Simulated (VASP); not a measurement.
# Sr2GaSbO6: what moves the LDA gap besides the functional

How far does the LDA gap of Sr2GaSbO6 depend on cutoff, mesh and cell? The starting structure is a computed structure from the Materials Project. The atoms were first relaxed with LDA in that cell, in a run that isn't shown, and the relaxed structure is the one below.

Calculated with VASP 6.6.1; Kohn-Sham DFT with plane waves and PAW; LDA.

## (1) The starting structure

It takes space group I4/m (No. 87, tetragonal). Conventional cell: a = 5.595 Å, b = 5.595 Å, c = 8.106 Å, α = 90.00°, β = 90.00°, γ = 90.00°. Nearest to Sb lie 6 O at 2.01 Å. Nearest to Sr lie 12 O at 2.61 to 3.07 Å. Ga has 6 O at 2.00 to 2.04 Å nearest. Nearest to O lie 1 Sb at 2.01 Å and 1 Ga at 2.04 Å and 4 Sr at 2.80 Å. Nearest to O lie 1 Ga at 2.00 Å and 1 Sb at 2.01 Å and 4 Sr at 2.61 to 3.07 Å. Farther neighbours and most contacts between anions are not listed.

As a file:

```xyz
10
Lattice="-2.7973 2.7973 4.0530 2.7973 -2.7973 4.0530 2.7973 2.7973 -4.0530" Properties=species:S:1:pos:R:3 pbc="T T T"
Sb    0.0000    0.0000    4.0530
Sr    2.7973    0.0000    2.0265
Sr    0.0000    2.7973    2.0265
Ga    0.0000    0.0000    0.0000
O     0.0000    0.0000    2.0446
O     0.0000    0.0000    6.0614
O     1.6299    1.1638    0.0000
O     1.1638    3.9647    0.0000
O     1.6335   -1.1674    4.0530
O     1.1674    1.6335    4.0530
```

## (2) Reference bands

File INCAR:

```
SYSTEM = Sr2GaSbO6
PREC = Accurate
ENCUT = 460
EDIFF = 1E-06
NELM = 100
ISMEAR = 0
SIGMA = 0.03
LREAL = .FALSE.
ALGO = Normal
GGA = CA
NBANDS = 61
LORBIT = 11
LWAVE = .FALSE.
LCHARG = .FALSE.
KPAR = 16
LASPH = .TRUE.
```

File POSCAR:

```
Sr2GaSbO6
1.0
   -2.7972940000      2.7972940000      4.0529860000
    2.7972940000     -2.7972940000      4.0529860000
    2.7972940000      2.7972940000     -4.0529860000
Sb Sr Ga O
1 2 1 6
Direct
    0.5000000000      0.5000000000      0.0000000000
    0.2500000000      0.7500000000      0.5000000000
    0.7500000000      0.2500000000      0.5000000000
    0.0000000000      0.0000000000      0.0000000000
    0.2522339304      0.2522339304      0.0000000000
    0.7477660696      0.7477660696      0.0000000000
    0.2080161572      0.2913304809      0.4993466381
    0.7086695191      0.2080161572      0.9166856763
    0.2913304809      0.7919838428      0.0833143237
    0.7919838428      0.7086695191      0.5006533619
```

File KPOINTS:

```
Automatic mesh
0
Gamma
6 6 6
0 0 0
```

File KPOINTS_OPT:

```
Line mode
8
Line-mode
Reciprocal
  0.00000000   0.00000000   0.00000000 GAMMA
  0.00000000   0.00000000   0.50000000 X

  0.00000000   0.00000000   0.50000000 X
 -0.23817492   0.23817492   0.50000000 Y

 -0.23817492   0.23817492   0.50000000 Y
 -0.36908746   0.36908746   0.36908746 S

 -0.36908746   0.36908746   0.36908746 S
  0.00000000   0.00000000   0.00000000 GAMMA

  0.00000000   0.00000000   0.00000000 GAMMA
  0.50000000   0.50000000  -0.50000000 Z

  0.50000000   0.50000000  -0.50000000 Z
  0.36908746   0.63091254  -0.36908746 S1

  0.36908746   0.63091254  -0.36908746 S1
  0.00000000   0.50000000   0.00000000 N

  0.00000000   0.50000000   0.00000000 N
  0.25000000   0.25000000   0.25000000 P

  0.25000000   0.25000000   0.25000000 P
  0.50000000   0.50000000  -0.23817492 Y1

  0.50000000   0.50000000  -0.23817492 Y1
  0.50000000   0.50000000  -0.50000000 Z

  0.00000000   0.00000000   0.50000000 X
  0.25000000   0.25000000   0.25000000 P
```

PAW data sets: Sb, Sr_sv, Ga_d and O (LDA family, release 64).

The run is started by

```
mpirun -np 16 vasp_std
```

What it wrote:

```text
[banner, memory and clock lines left out]
running   16 mpi-ranks, on    1 nodes
 distrk:  each k-point on    1 cores,   16 groups
 distr:  one band on    1 cores,    1 groups

 POSCAR found type information on POSCAR SbSrGaO
 POSCAR found :  4 types and      10 ions
|                                                                             |
|           W    W    AA    RRRRR   N    N  II  N    N   GGGG   !!!           |
|           W    W   A  A   R    R  NN   N  II  NN   N  G    G  !!!           |
|           W    W  A    A  R    R  N N  N  II  N N  N  G       !!!           |
|           W WW W  AAAAAA  RRRRR   N  N N  II  N  N N  G  GGG   !            |
|           WW  WW  A    A  R   R   N   NN  II  N   NN  G    G                |
|           W    W  A    A  R    R  N    N  II  N    N   GGGG   !!!           |
|                                                                             |
|     For optimal performance we recommend to set                             |
|       NCORE = 2 up to number-of-cores-per-socket                            |
|     NCORE specifies how many cores store one orbital (NPAR=cpu/NCORE).      |
|     This setting can greatly improve the performance of VASP for DFT.       |
|     The default, NCORE=1 might be grossly inefficient on modern             |
|     multi-core architectures or massively parallel machines. Do your        |
|     Unfortunately you need to use the default for GW and RPA                |
|     calculations (for HF NCORE is supported but not extensively tested      |
|     yet).                                                                   |
|                                                                             |

 LDA part: xc-table for (Slater(with rela. corr.)+CA(PZ))
 , standard interpolation
 POSCAR, INCAR and KPOINTS ok, starting setup
 FFT: planning ... GRIDC
 FFT: planning ... GRID_SOFT
 FFT: planning ... GRID
 WAVECAR not read
 entering main loop
       N       E                     dE             d eps       ncg     rms          rms(c)
DAV:   1     0.662068408462E+03    0.66207E+03   -0.31711E+04  5140   0.135E+03
DAV:   2     0.148674447714E+02   -0.64720E+03   -0.58394E+03  4978   0.414E+02
DAV:   3    -0.737767414865E+02   -0.88644E+02   -0.86703E+02  5346   0.126E+02
DAV:   4    -0.789515814488E+02   -0.51748E+01   -0.51311E+01  6229   0.281E+01
DAV:   5    -0.790964800844E+02   -0.14490E+00   -0.14462E+00  6207   0.401E+00    0.269E+01
DAV:   6    -0.702856535033E+02    0.88108E+01   -0.21510E+01  6648   0.313E+01    0.213E+01
DAV:   7    -0.701151789399E+02    0.17047E+00   -0.20210E+00  5160   0.598E+00    0.117E+01
DAV:   8    -0.699536287565E+02    0.16155E+00   -0.34548E-01  6746   0.321E+00    0.157E+00
DAV:   9    -0.699418065989E+02    0.11822E-01   -0.27822E-02  6552   0.103E+00    0.432E-01
DAV:  10    -0.699420115008E+02   -0.20490E-03   -0.54437E-03  5281   0.375E-01    0.189E-01
DAV:  11    -0.699420227784E+02   -0.11278E-04   -0.33177E-04  6552   0.753E-02    0.529E-02
DAV:  12    -0.699420181823E+02    0.45961E-05   -0.30628E-05  5451   0.382E-02    0.189E-02
DAV:  13    -0.699420178382E+02    0.34413E-06   -0.69950E-06  5867   0.146E-02
   1 F= -.69942018E+02 E0= -.69942018E+02  d E =-.129844E-31
 Start KPOINTS_OPT (optional k-point list driver)
k-point batch [1-36\88]
       N       E                     dE             ncg
DAV:   1     0.969806136869E+04   -0.36134E+05     5206
DAV:   2    -0.127297850046E+05   -0.22428E+05     4975
DAV:   3    -0.159441988868E+05   -0.32144E+04     5771
DAV:   4    -0.161033474775E+05   -0.15915E+03     5736
DAV:   5    -0.161083632171E+05   -0.50157E+01     6478
DAV:   6    -0.161084381050E+05   -0.74888E-01     5661
DAV:   7    -0.161084401758E+05   -0.20708E-02     6532
DAV:   8    -0.161084402013E+05   -0.25536E-04     5356
DAV:   9    -0.161084402018E+05   -0.49862E-06     3996
[...]
k-point batch [73-88\88]
       N       E                     dE             ncg
DAV:   1     0.386430526513E+05   -0.24366E+05     2342
DAV:   2     0.285455998040E+05   -0.10097E+05     2221
DAV:   3     0.270977299493E+05   -0.14479E+04     2587
DAV:   4     0.270277295770E+05   -0.70000E+02     2651
DAV:   5     0.270256974328E+05   -0.20321E+01     2912
DAV:   6     0.270256720758E+05   -0.25357E-01     2502
DAV:   7     0.270256715077E+05   -0.56815E-03     2960
DAV:   8     0.270256715008E+05   -0.68784E-05     2246
DAV:   9     0.270256715006E+05   -0.18647E-06     1952
```

The job ended after 45 s (16 MPI ranks of AMD EPYC 9R45, shared host; peak memory 7.6 GiB; 7.9 min of CPU time).

Lines that name or quote the potential files are left out of all logs, and their timing lines are given in words.

Parts of OUTCAR (step 2):

```text
ion  position               nearest neighbor table
   1  0.500  0.500  0.000-  10 2.01   8 2.01   9 2.01   7 2.01   6 2.01   5 2.01   2 3.45   2 3.45
                             3 3.45   2 3.45   3 3.45   3 3.45   2 3.45   3 3.45
   2  0.250  0.750  0.500-   8 2.61   9 2.61   7 2.61  10 2.61   5 2.80   6 2.80   5 2.80   6 2.80
                             7 3.07   9 3.07  10 3.07   8 3.07   1 3.45   1 3.45   4 3.45   4 3.45
   3  0.750  0.250  0.500-   9 2.61   8 2.61   7 2.61  10 2.61   5 2.80   6 2.80   5 2.80   6 2.80
                            10 3.07   8 3.07   7 3.07   9 3.07   4 3.45   4 3.45   1 3.45   4 3.45
   4  0.000  0.000  0.000-   7 2.00   8 2.00   9 2.00  10 2.00   5 2.04   6 2.04   2 3.45   3 3.45
                             3 3.45   2 3.45   2 3.45   3 3.45   3 3.45   2 3.45
   5  0.252  0.252  0.000-   1 2.01   4 2.04   3 2.80   2 2.80   2 2.80   3 2.80
   6  0.748  0.748  0.000-   1 2.01   4 2.04   2 2.80   3 2.80   2 2.80   3 2.80
   7  0.208  0.291  0.499-   4 2.00   1 2.01   3 2.61   2 2.61   3 3.07   2 3.07
   8  0.709  0.208  0.917-   4 2.00   1 2.01   2 2.61   3 2.61   3 3.07   2 3.07
   9  0.291  0.792  0.083-   4 2.00   1 2.01   3 2.61   2 2.61   2 3.07   3 3.07
  10  0.792  0.709  0.501-   4 2.00   1 2.01   2 2.61   3 2.61   3 3.07   2 3.07

  LATTYP: Found a body centered tetragonal cell.
 ALAT       =     5.5945880000
 C/A-ratio  =     1.4488952538

 Subroutine GETGRP returns: Found  8 space group operations
 (whereof  8 operations were pure point group operations)

The static configuration has the point symmetry C_4h.

 Found     36 irreducible k-points:

   k-points           NKPTS =     36   k-points in BZ     NKDIM =     36   number of bands    NBANDS=     61

   dimension x,y,z NGX =    40 NGY =   40 NGZ =   40
   dimension x,y,z NGXF=    80 NGYF=   80 NGZF=   80

   ENCUT  =  460.0 eV  33.81 Ry    5.81 a.u.   9.90  9.90  9.90*2*pi/ulx,y,z

   NELECT =      74.0000    total number of electrons

 k-points in reciprocal lattice and weights: Automatic mesh
   0.00000000  0.00000000  0.00000000       0.005
   0.16666667  0.00000000  0.00000000       0.037
   0.33333333  0.00000000  0.00000000       0.037
   0.50000000  0.00000000 -0.00000000       0.019
   0.16666667  0.16666667 -0.00000000       0.037
   0.33333333  0.16666667  0.00000000       0.037
  -0.16666667 -0.33333333  0.00000000       0.037
   0.50000000  0.16666667  0.00000000       0.037
  -0.16666667  0.50000000 -0.00000000       0.037
[...]
-0.33333333 -0.33333333  0.33333333       0.009
   0.50000000  0.50000000  0.50000000       0.005

 average (electrostatic) potential at core
       1 -89.4096       2 -34.2575       3 -34.2575       4 -65.9445       5 -70.6931
       6 -70.6931       7 -70.7508       8 -70.7508       9 -70.7508      10 -70.7508

 E-fermi :   3.8863

 k-point     1 :       0.0000    0.0000    0.0000
  band No.  band energies     occupation
    ...
     33       2.9846      2.00000
     34       3.0265      2.00000
     35       3.0265      2.00000
     36       3.6416      2.00000
     37       3.6416      2.00000
     38       4.8542      0.00000
     39       9.0113      0.00000
     40       9.2633      0.00000
     41       9.3905      0.00000
     42       9.3905      0.00000
    ...

 k-point     2 :       0.1667    0.0000    0.0000
  band No.  band energies     occupation
    ...
     33       2.9782      2.00000
     34       3.0049      2.00000
     35       3.0785      2.00000
     36       3.4761      2.00000
     37       3.5516      2.00000
     38       5.3868      0.00000
     39       9.3044      0.00000
     40       9.3962      0.00000
     41       9.7192      0.00000
     42       9.7502      0.00000
    ...

 k-point     3 :       0.3333    0.0000    0.0000
  band No.  band energies     occupation
    ...
     33       2.9442      2.00000
     34       3.0200      2.00000
     35       3.1243      2.00000
     36       3.2591      2.00000
     37       3.3560      2.00000
     38       6.5019      0.00000
     39       9.1134      0.00000
     40      10.0094      0.00000
     41      10.5354      0.00000
     42      10.5448      0.00000
    ...

  Total       -8.3494883     -8.3494883     -8.4283829     -0.0000000      0.0000000      0.0000000
  in kB     -105.4530444   -105.4530444   -106.4494732     -0.0000003      0.0000000      0.0000000
  external PRESSURE =    -105.7851873 kB  Pullay stress =       0.0000000 kB

  energy-cutoff  :      460.00
  volume of cell :      126.86
      direct lattice vectors                 reciprocal lattice vectors
    -2.797294000  2.797294000  4.052986000     0.000000000  0.178744172  0.123365834
     2.797294000 -2.797294000  4.052986000     0.178744172  0.000000000  0.123365834
     2.797294000  2.797294000 -4.052986000     0.178744172  0.178744172  0.000000000

 POSITION                                       TOTAL-FORCE (eV/Angst)
 -----------------------------------------------------------------------------------
      0.00000      0.00000      4.05299         0.000000      0.000000     -0.000000
      2.79729      0.00000      2.02649         0.000000      0.000000     -0.000000
      0.00000      2.79729      2.02649        -0.000000      0.000000     -0.000000
      0.00000      0.00000      0.00000         0.000000      0.000000     -0.000000
      0.00000      0.00000      2.04460        -0.000000      0.000000      0.009398
      0.00000      0.00000      6.06137         0.000000      0.000000     -0.009398
      1.62987      1.16376      0.00000        -0.005867     -0.003130     -0.000000
      1.16376      3.96471      0.00000        -0.003130      0.005867     -0.000000
      1.63353     -1.16742      4.05299         0.003130     -0.005867      0.000000
      1.16742      1.63353      4.05299         0.005867      0.003130      0.000000
 -----------------------------------------------------------------------------------
    total drift:                               -0.000000      0.000000     -0.000000

  FREE ENERGIE OF THE ION-ELECTRON SYSTEM (eV)
  ---------------------------------------------------
  free  energy   TOTEN  =       -69.9420178382 eV

  energy  without entropy=      -69.9420178382  energy(sigma->0) =      -69.94201784

 total charge
# of ion       s       p       d       tot
------------------------------------------
    1        0.935   1.050   0.304   2.289
    2        2.000   5.779   0.209   7.989
    3        2.000   5.779   0.209   7.989
    4        0.644   0.665  10.221  11.529
    5        1.555   3.453   0.000   5.007
    6        1.555   3.453   0.000   5.007
    7        1.555   3.461   0.000   5.017
    8        1.555   3.461   0.000   5.017
    9        1.555   3.461   0.000   5.017
   10        1.555   3.461   0.000   5.017
--------------------------------------------------
tot         14.911  34.024  10.943  59.877

[... 3 further parts left out ...]
```

Spin-orbit coupling is off here; with elements this heavy it can split and shift levels by tenths of an eV. At this level the cell is under a tension of 10.6 GPa, so at these settings it is away from equilibrium.

The reference gap is 1.211 eV.

## (3) Bands with cell and atoms relaxed by LDA

Against step 2 the input has another starting structure. The cell comes from a relaxation at this level, not shown (118.83 Å³).

INCAR is that of step 2.

File POSCAR:

```
Sr2GaSbO6
1.0
   -2.7377258180      2.7377258173      3.9634619423
    2.7377258180     -2.7377258173      3.9634619423
    2.7377258173      2.7377258180     -3.9634619423
Sb Sr Ga O
1 2 1 6
Direct
    0.5000000000      0.5000000000      0.0000000000
    0.2500000000      0.7500000000      0.5000000000
    0.7500000000      0.2500000000      0.5000000000
    0.0000000000      0.0000000000      0.0000000000
    0.2505304850      0.2505304850      0.0000000000
    0.7494695150      0.7494695150      0.0000000000
    0.2068226387      0.2907713845      0.4975940232
    0.7092286155      0.2068226387      0.9160512541
    0.2907713845      0.7931773613      0.0839487459
    0.7931773613      0.7092286155      0.5024059768
```

KPOINTS is that of step 2.

File KPOINTS_OPT:

```
Line mode
8
Line-mode
Reciprocal
  0.00000000   0.00000000   0.00000000 GAMMA
  0.50000000  -0.50000000   0.00000000 X

  0.50000000  -0.50000000   0.00000000 X
  0.50000000  -0.50000000   0.23856159 Y

  0.50000000  -0.50000000   0.23856159 Y
  0.36928080  -0.36928080   0.36928080 S

  0.36928080  -0.36928080   0.36928080 S
  0.00000000   0.00000000   0.00000000 GAMMA

  0.00000000   0.00000000   0.00000000 GAMMA
  0.50000000   0.50000000  -0.50000000 Z

  0.50000000   0.50000000  -0.50000000 Z
  0.63071920   0.36928080  -0.36928080 S1

  0.63071920   0.36928080  -0.36928080 S1
  0.50000000   0.00000000   0.00000000 N

  0.50000000   0.00000000   0.00000000 N
  0.75000000  -0.25000000  -0.25000000 P

  0.75000000  -0.25000000  -0.25000000 P
  0.76143841   0.23856159  -0.50000000 Y1

  0.76143841   0.23856159  -0.50000000 Y1
  0.50000000   0.50000000  -0.50000000 Z

  0.50000000  -0.50000000   0.00000000 X
  0.75000000  -0.25000000  -0.25000000 P
```

The run is started by

```
mpirun -np 16 vasp_std
```

What it wrote:

```text
[banner, memory and clock lines left out]
running   16 mpi-ranks, on    1 nodes
[...]
[... a notice as in an earlier step ...]

 LDA part: xc-table for (Slater(with rela. corr.)+CA(PZ))
 , standard interpolation
 POSCAR, INCAR and KPOINTS ok, starting setup
[...]
entering main loop
       N       E                     dE             d eps       ncg     rms          rms(c)
DAV:   1     0.664547532450E+03    0.66455E+03   -0.31787E+04  5120   0.136E+03
DAV:   2     0.125646326247E+02   -0.65198E+03   -0.59053E+03  5016   0.418E+02
DAV:   3    -0.742492368994E+02   -0.86814E+02   -0.85041E+02  5370   0.126E+02
DAV:   4    -0.793361847271E+02   -0.50869E+01   -0.50445E+01  6240   0.280E+01
[...]
DAV:  11    -0.701971948548E+02   -0.29110E-06   -0.30251E-04  6728   0.740E-02    0.527E-02
DAV:  12    -0.701971908679E+02    0.39869E-05   -0.26825E-05  5248   0.347E-02    0.161E-02
DAV:  13    -0.701971899271E+02    0.94081E-06   -0.62899E-06  5755   0.149E-02
   1 F= -.70197190E+02 E0= -.70197190E+02  d E =-.115134E-16
 Start KPOINTS_OPT (optional k-point list driver)
k-point batch [1-36\88]
       N       E                     dE             ncg
DAV:   1     0.112432565034E+05   -0.34249E+05     5257
DAV:   2    -0.112477646857E+05   -0.22491E+05     4927
DAV:   3    -0.144215732332E+05   -0.31738E+04     5551
DAV:   4    -0.145966073081E+05   -0.17503E+03     6065
DAV:   5    -0.146016597846E+05   -0.50525E+01     6430
DAV:   6    -0.146017417727E+05   -0.81988E-01     5674
DAV:   7    -0.146017436511E+05   -0.18784E-02     6495
DAV:   8    -0.146017436808E+05   -0.29714E-04     5349
DAV:   9    -0.146017436814E+05   -0.54249E-06     4010
[...]
k-point batch [73-88\88]
       N       E                     dE             ncg
DAV:   1     0.406750800264E+05   -0.24309E+05     2308
DAV:   2     0.305495600203E+05   -0.10126E+05     2185
DAV:   3     0.290913588061E+05   -0.14582E+04     2478
DAV:   4     0.290060178583E+05   -0.85341E+02     2776
DAV:   5     0.290040827648E+05   -0.19351E+01     2835
DAV:   6     0.290040460714E+05   -0.36693E-01     2566
DAV:   7     0.290040450784E+05   -0.99297E-03     2886
DAV:   8     0.290040450690E+05   -0.94101E-05     2353
DAV:   9     0.290040450688E+05   -0.15631E-06     1849
```

The job ended after 43 s (16 MPI ranks; peak memory 7.3 GiB; 7.4 min of CPU time).

Parts of OUTCAR (step 3):

```text
  Total       -0.5354041     -0.5354041     -0.5195170     -0.0000000      0.0000000     -0.0000000
  in kB       -7.2190111     -7.2190111     -7.0048001     -0.0000001      0.0000000     -0.0000000
  external PRESSURE =      -7.1476074 kB  Pullay stress =       0.0000000 kB

 POSITION                                       TOTAL-FORCE (eV/Angst)
 -----------------------------------------------------------------------------------
      0.00000      0.00000      3.96346         0.000000     -0.000000     -0.000000
      2.73773      0.00000      1.98173         0.000000      0.000000     -0.000000
     -0.00000      2.73773      1.98173         0.000000      0.000000     -0.000000
      0.00000      0.00000      0.00000         0.000000      0.000000     -0.000000
      0.00000      0.00000      1.98594         0.000000     -0.000000      0.005251
      0.00000      0.00000      5.94099         0.000000      0.000000     -0.005251
      1.59210      1.13245     -0.00000         0.003136     -0.002912     -0.000000
      1.13245      3.88335      0.00000        -0.002912     -0.003136     -0.000000
      1.60528     -1.14562      3.96346         0.002912      0.003136     -0.000000
      1.14562      1.60528      3.96346        -0.003136      0.002912      0.000000
 -----------------------------------------------------------------------------------
    total drift:                                0.000000      0.000000     -0.000000

  FREE ENERGIE OF THE ION-ELECTRON SYSTEM (eV)
  ---------------------------------------------------
  free  energy   TOTEN  =       -70.1971899271 eV

  energy  without entropy=      -70.1971899271  energy(sigma->0) =      -70.19718993

[... 1 part as in an earlier step ...]

[... 2 further parts left out ...]
[key lines of the parts left out:]
E-fermi :   4.3746
```

With cell and atoms relaxed by LDA the gap is 1.822 eV, +0.612 eV from the reference.

(Continued in part 2 of 2.)

[Lines on the potential files, build, host, timing and source positions are cut from VASP's logs without a mark.]

[Logs are printed without paths, hosts, clocks, repeated set-up lines and the standing remarks that a program may print on its own settings, such as how far it seeks lower states.]

[Hosts, paths, dates, database ids (printed as entryN), source tags and the programs' standing remarks are cut or masked in the printed files.]
